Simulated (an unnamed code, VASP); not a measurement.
## Cross-check of InSe between VASP and the unnamed code

One calculation is typed for both programs; each brings its own data sets and cutoff. How far apart do they land?

Main program and level: unnamed code; plane waves, with VASP 6.6.1 beside it; relaxation of cell and atoms at PBEsol and relaxation of cell and atoms at LDA.

## 1. The structure

It takes space group R3m (No. 160, trigonal). Conventional cell: a = 4.040 Å, b = 4.040 Å, c = 25.197 Å, α = 90.00°, β = 90.00°, γ = 120.00°. In has 3 Se at 2.66 Å and 1 In at 2.83 Å nearest. Nearest to Se lie 3 In at 2.66 Å. Nearest to Se lie 3 In at 2.66 Å. Farther neighbours and most contacts between anions are not listed.

## 2. VASP: relaxation of cell and atoms, PBEsol

The relaxed volume is the usual yardstick between codes: its relative difference is about their pressure difference at one cell divided by the bulk modulus.

Lines of VASP's logs that name or quote its potential files are left out.

The input, INCAR:

```
SYSTEM = InSe
PREC = Accurate
ENCUT = 450
EDIFF = 1E-06
NELM = 100
ISMEAR = 0
SIGMA = 0.03
LREAL = .FALSE.
ALGO = Normal
GGA = PS
NBANDS = 25
LORBIT = 11
LWAVE = .FALSE.
LCHARG = .FALSE.
KPAR = 8
IBRION = 2
NSW = 50
ISIF = 3
EDIFFG = -0.006
```

The input, POSCAR:

```
InSe
1.0
    2.0198032681      1.1661339606      8.3990152565
   -2.0198032681      1.1661339606      8.3990152565
    0.0000000000     -2.3322679211      8.3990152565
In Se
2 2
Direct
    0.8878000000      0.8878000000      0.8878000000
    0.0000000000      0.0000000000      0.0000000000
    0.1700000000      0.1700000000      0.1700000000
    0.3845000000      0.3845000000      0.3845000000
```

The input, KPOINTS:

```
Automatic mesh
0
Gamma
6 6 6
0 0 0
```

The projector-augmented-wave data sets are In_d and Se (PBE family, release 64).

Run with:

```sh
mpirun -np 8 vasp_std
```

Numbers of over 12 decimals in the logs are rounded to 6 here.

Log:

```text
[banner, memory and clock lines left out]
running    8 mpi-ranks, on    1 nodes
 distrk:  each k-point on    1 cores,    8 groups
 distr:  one band on    1 cores,    1 groups

 POSCAR found type information on POSCAR InSe
 POSCAR found :  2 types and       4 ions
|                                                                             |
|           W    W    AA    RRRRR   N    N  II  N    N   GGGG   !!!           |
|           W    W   A  A   R    R  NN   N  II  NN   N  G    G  !!!           |
|           W    W  A    A  R    R  N N  N  II  N N  N  G       !!!           |
|           W WW W  AAAAAA  RRRRR   N  N N  II  N  N N  G  GGG   !            |
|           WW  WW  A    A  R   R   N   NN  II  N   NN  G    G                |
|           W    W  A    A  R    R  N    N  II  N    N   GGGG   !!!           |
|                                                                             |
|     For optimal performance we recommend to set                             |
|       NCORE = 2 up to number-of-cores-per-socket                            |
|     NCORE specifies how many cores store one orbital (NPAR=cpu/NCORE).      |
|     This setting can greatly improve the performance of VASP for DFT.       |
|     The default, NCORE=1 might be grossly inefficient on modern             |
|     multi-core architectures or massively parallel machines. Do your        |
|     Unfortunately you need to use the default for GW and RPA                |
|     calculations (for HF NCORE is supported but not extensively tested      |
|     yet).                                                                   |
|                                                                             |

|                                                                             |
|               ----> ADVICE to this user running VASP <----                  |
|                                                                             |
|     You enforced a specific xc type in the INCAR file but a different       |
|     [... a line on the potential file left out ...]
|     I HOPE YOU KNOW WHAT YOU ARE DOING!                                     |
|                                                                             |

 LDA part: xc-table for (Slater+PW92), standard interpolation
 POSCAR, INCAR and KPOINTS ok, starting setup
 FFT: planning ... GRIDC
 FFT: planning ... GRID_SOFT
 FFT: planning ... GRID
 WAVECAR not read
 entering main loop
       N       E                     dE             d eps       ncg     rms          rms(c)
DAV:   1     0.314189012300E+03    0.31419E+03   -0.16084E+04  1600   0.152E+03
DAV:   2     0.197153450737E+02   -0.29447E+03   -0.28803E+03  1603   0.373E+02
DAV:   3    -0.146608249198E+02   -0.34376E+02   -0.33964E+02  2126   0.144E+02
DAV:   4    -0.159811140138E+02   -0.13203E+01   -0.13179E+01  1782   0.307E+01
DAV:   5    -0.160446959127E+02   -0.63582E-01   -0.63575E-01  2647   0.616E+00    0.620E+00
DAV:   6    -0.156067758062E+02    0.43792E+00   -0.98322E-01  2175   0.169E+01    0.376E+00
DAV:   7    -0.155796997347E+02    0.27076E-01   -0.32498E-01  2156   0.436E+00    0.114E+00
DAV:   8    -0.155759924557E+02    0.37073E-02   -0.27174E-02  2387   0.184E+00    0.519E-01
DAV:   9    -0.155760518008E+02   -0.59345E-04   -0.47248E-03  1999   0.525E-01    0.144E-01
DAV:  10    -0.155760626357E+02   -0.10835E-04   -0.31346E-04  2215   0.140E-01    0.663E-02
DAV:  11    -0.155761231555E+02   -0.60520E-04   -0.12104E-04  1955   0.111E-01    0.191E-02
DAV:  12    -0.155761193798E+02    0.37758E-05   -0.15654E-05  2484   0.521E-02    0.124E-02
DAV:  13    -0.155761213959E+02   -0.20161E-05   -0.36824E-06  1453   0.127E-02    0.664E-03
DAV:  14    -0.155761219170E+02   -0.52109E-06   -0.15667E-06  1374   0.171E-02
   1 F= -.15576122E+02 E0= -.15576122E+02  d E =-.155761E+02
[... from here on, the cycles between the ionic steps are left out ...]
   5 F= -.15587768E+02 E0= -.15587768E+02  d E =-.877948E-03
   6 F= -.15587871E+02 E0= -.15587871E+02  d E =-.103005E-03
   7 F= -.15588147E+02 E0= -.15588147E+02  d E =-.378827E-03
   8 F= -.15588555E+02 E0= -.15588555E+02  d E =-.786701E-03
   9 F= -.15588835E+02 E0= -.15588835E+02  d E =-.106680E-02
  10 F= -.15588887E+02 E0= -.15588887E+02  d E =-.516200E-04
  11 F= -.15589017E+02 E0= -.15589017E+02  d E =-.182249E-03
  12 F= -.15589172E+02 E0= -.15589172E+02  d E =-.336799E-03
  13 F= -.15589052E+02 E0= -.15589052E+02  d E =-.216636E-03
  14 F= -.15589196E+02 E0= -.15589196E+02  d E =-.361327E-03
  15 F= -.15589211E+02 E0= -.15589211E+02  d E =-.147604E-04
 ZBRENT: can't locate minimum, use default step
 trial-energy change:   -0.000015  1 .order   -0.000015   -0.000017   -0.000013
 step:   0.9475(harm=  0.9581)  dis= 0.00108  next Energy=   -15.589231 (dE=-0.344E-04)
 bond charge predicted
       N       E                     dE             d eps       ncg     rms          rms(c)
DAV:   1    -0.155892612625E+02   -0.50140E-04   -0.80632E-03  1955   0.516E-01    0.417E-02
DAV:   2    -0.155892441784E+02    0.17084E-04   -0.19978E-04  2235   0.141E-01    0.201E-02
DAV:   3    -0.155892332724E+02    0.10906E-04   -0.21223E-05  2178   0.443E-02    0.106E-02
DAV:   4    -0.155892314137E+02    0.18587E-05   -0.44337E-06  1805   0.212E-02    0.434E-03
DAV:   5    -0.155892314780E+02   -0.64291E-07   -0.56109E-07   828   0.811E-03
  16 F= -.15589231E+02 E0= -.15589231E+02  d E =-.351949E-04
 curvature:  -0.54 expect dE=-0.856E-06 dE for cont linesearch -0.589E-07
 trial: gam=-0.02291 g(F)=  0.610E-06 g(S)=  0.983E-06 ort = 0.297E-05 (trialstep = 0.379E+00)
 search vector abs. value=  0.150E-05
 reached required accuracy - stopping structural energy minimisation
```

Hardware: 8 MPI ranks of Intel Xeon Platinum 8488C (Sapphire Rapids), shared host.

Parts of OUTCAR (step 2):

```text
ion  position               nearest neighbor table
   1  0.888  0.888  0.888-   3 2.66   3 2.66   3 2.66   2 2.83
   2  0.000  0.000  0.000-   4 2.66   4 2.66   4 2.66   1 2.83
   3  0.170  0.170  0.170-   1 2.66   1 2.66   1 2.66
   4  0.385  0.385  0.385-   2 2.66   2 2.66   2 2.66

  LATTYP: Found a trigonal (rhomboedric) cell.
 ALAT       =     8.7168188541
 COS(alpha) =     0.8926178500

 Subroutine GETGRP returns: Found  6 space group operations
 (whereof  6 operations were pure point group operations)

The static configuration has the point symmetry C_3v.

 Found     32 irreducible k-points:

   k-points           NKPTS =     32   k-points in BZ     NKDIM =     32   number of bands    NBANDS=     25

   dimension x,y,z NGX =    60 NGY =   60 NGZ =   60
   dimension x,y,z NGXF=   120 NGYF=  120 NGZF=  120

   ENCUT  =  450.0 eV  33.07 Ry    5.75 a.u.  15.08 15.08 15.08*2*pi/ulx,y,z

   NELECT =      38.0000    total number of electrons

 k-points in reciprocal lattice and weights: Automatic mesh
   0.00000000  0.00000000  0.00000000       0.005
   0.16666667  0.00000000  0.00000000       0.028
   0.33333333  0.00000000  0.00000000       0.028
   0.50000000  0.00000000  0.00000000       0.014
   0.16666667  0.16666667  0.00000000       0.028
   0.33333333  0.16666667  0.00000000       0.056
   0.50000000  0.16666667  0.00000000       0.056
  -0.33333333  0.16666667 -0.00000000       0.056
  -0.16666667  0.16666667  0.00000000       0.028
[...]
-0.33333333  0.50000000  0.33333333       0.028
   0.50000000  0.50000000  0.50000000       0.005

 average (electrostatic) potential at core
       1 -97.0623       2 -97.0626       3 -54.0787       4 -54.0786

 E-fermi :   4.1200

 k-point     1 :       0.0000    0.0000    0.0000
  band No.  band energies     occupation
    ...
     15       2.3804      2.00000
     16       2.6394      2.00000
     17       2.6394      2.00000
     18       2.7254      2.00000
     19       2.7254      2.00000
     20       5.5447      0.00000
     21       5.9164      0.00000
     22       8.2144      0.00000
     23       8.2144      0.00000
     24       9.1461      0.00000
    ...

 k-point     2 :       0.1667    0.0000    0.0000
  band No.  band energies     occupation
    ...
     15       1.2011      2.00000
     16       2.1015      2.00000
     17       2.3183      2.00000
     18       2.4453      2.00000
     19       2.8618      2.00000
     20       6.0089      0.00000
     21       6.5611      0.00000
     22       7.5468      0.00000
     23       8.4337      0.00000
     24       8.4466      0.00000
    ...

 k-point     3 :       0.3333    0.0000    0.0000
  band No.  band energies     occupation
    ...
     15       0.0965      2.00000
     16       1.8190      2.00000
     17       1.8299      2.00000
     18       1.9324      2.00000
     19       2.7046      2.00000
     20       5.3572      0.00000
     21       5.9193      0.00000
     22       7.6440      0.00000
     23       8.0773      0.00000
     24       8.6216      0.00000
    ...

  Total        0.0049096      0.0049096     -0.0057725      0.0000000     -0.0000000      0.0000000
  in kB        0.0669871      0.0669871     -0.0787597      0.0000000     -0.0000000      0.0000000
  external PRESSURE =       0.0184048 kB  Pullay stress =       0.0000000 kB

  energy-cutoff  :      450.00
  volume of cell :      117.43
      direct lattice vectors                 reciprocal lattice vectors
     2.006354024  1.158369036  8.421014075     0.249208262  0.143880457  0.039583515
    -2.006354024  1.158369036  8.421014075    -0.249208262  0.143880457  0.039583515
    -0.000000000 -2.316738072  8.421014075     0.000000000 -0.287760915  0.039583515

 POSITION                                       TOTAL-FORCE (eV/Angst)
 -----------------------------------------------------------------------------------
     -0.00000      0.00000     22.45728         0.000000     -0.000000     -0.000885
     -0.00000      0.00000     25.23443        -0.000000      0.000000      0.002262
     -0.00000      0.00000      4.33770        -0.000000      0.000000      0.001015
     -0.00000      0.00000      9.67051         0.000000     -0.000000     -0.002392
 -----------------------------------------------------------------------------------
    total drift:                                0.000000      0.000000      0.000376

  FREE ENERGIE OF THE ION-ELECTRON SYSTEM (eV)
  ---------------------------------------------------
  free  energy   TOTEN  =       -15.5892314780 eV

  energy  without entropy=      -15.5892314780  energy(sigma->0) =      -15.58923148

 reached required accuracy - stopping structural energy minimisation

 total charge
# of ion       s       p       d       tot
------------------------------------------
    1        0.859   0.674   9.885  11.417
    2        0.858   0.673   9.885  11.416
    3        1.474   2.323   0.023   3.820
    4        1.475   2.322   0.023   3.820
--------------------------------------------------
tot          4.666   5.993  19.815  30.474

[... 3 further parts left out ...]
```

CONTCAR:

```
InSe
   1.00000000000000
     2.0063540242348994    1.1583690360335679    8.4210140749623310
    -2.0063540242348994    1.1583690360335679    8.4210140749623310
    -0.0000000000000000   -2.3167380719675505    8.4210140749622990
  In              Se
     2     2
Direct
     0.8889380080118613    0.8889380080118613    0.8889380080118612
     0.9988675426889742    0.9988675426889742    0.9988675426889742
     0.1717015052964130    0.1717015052964130    0.1717015052964131
     0.3827929440027543    0.3827929440027543    0.3827929440027543
```

[end of part 1 of 2]

[Lines on the potential files, build, host, timing and source positions are cut from VASP's logs without a mark.]

[Logs are printed without paths, hosts, clocks, repeated set-up lines and the standing remarks that a program may print on its own settings, such as how far it seeks lower states.]

[Hosts, paths, dates, database ids (printed as entryN), source tags and the programs' standing remarks are cut or masked in the printed files.]
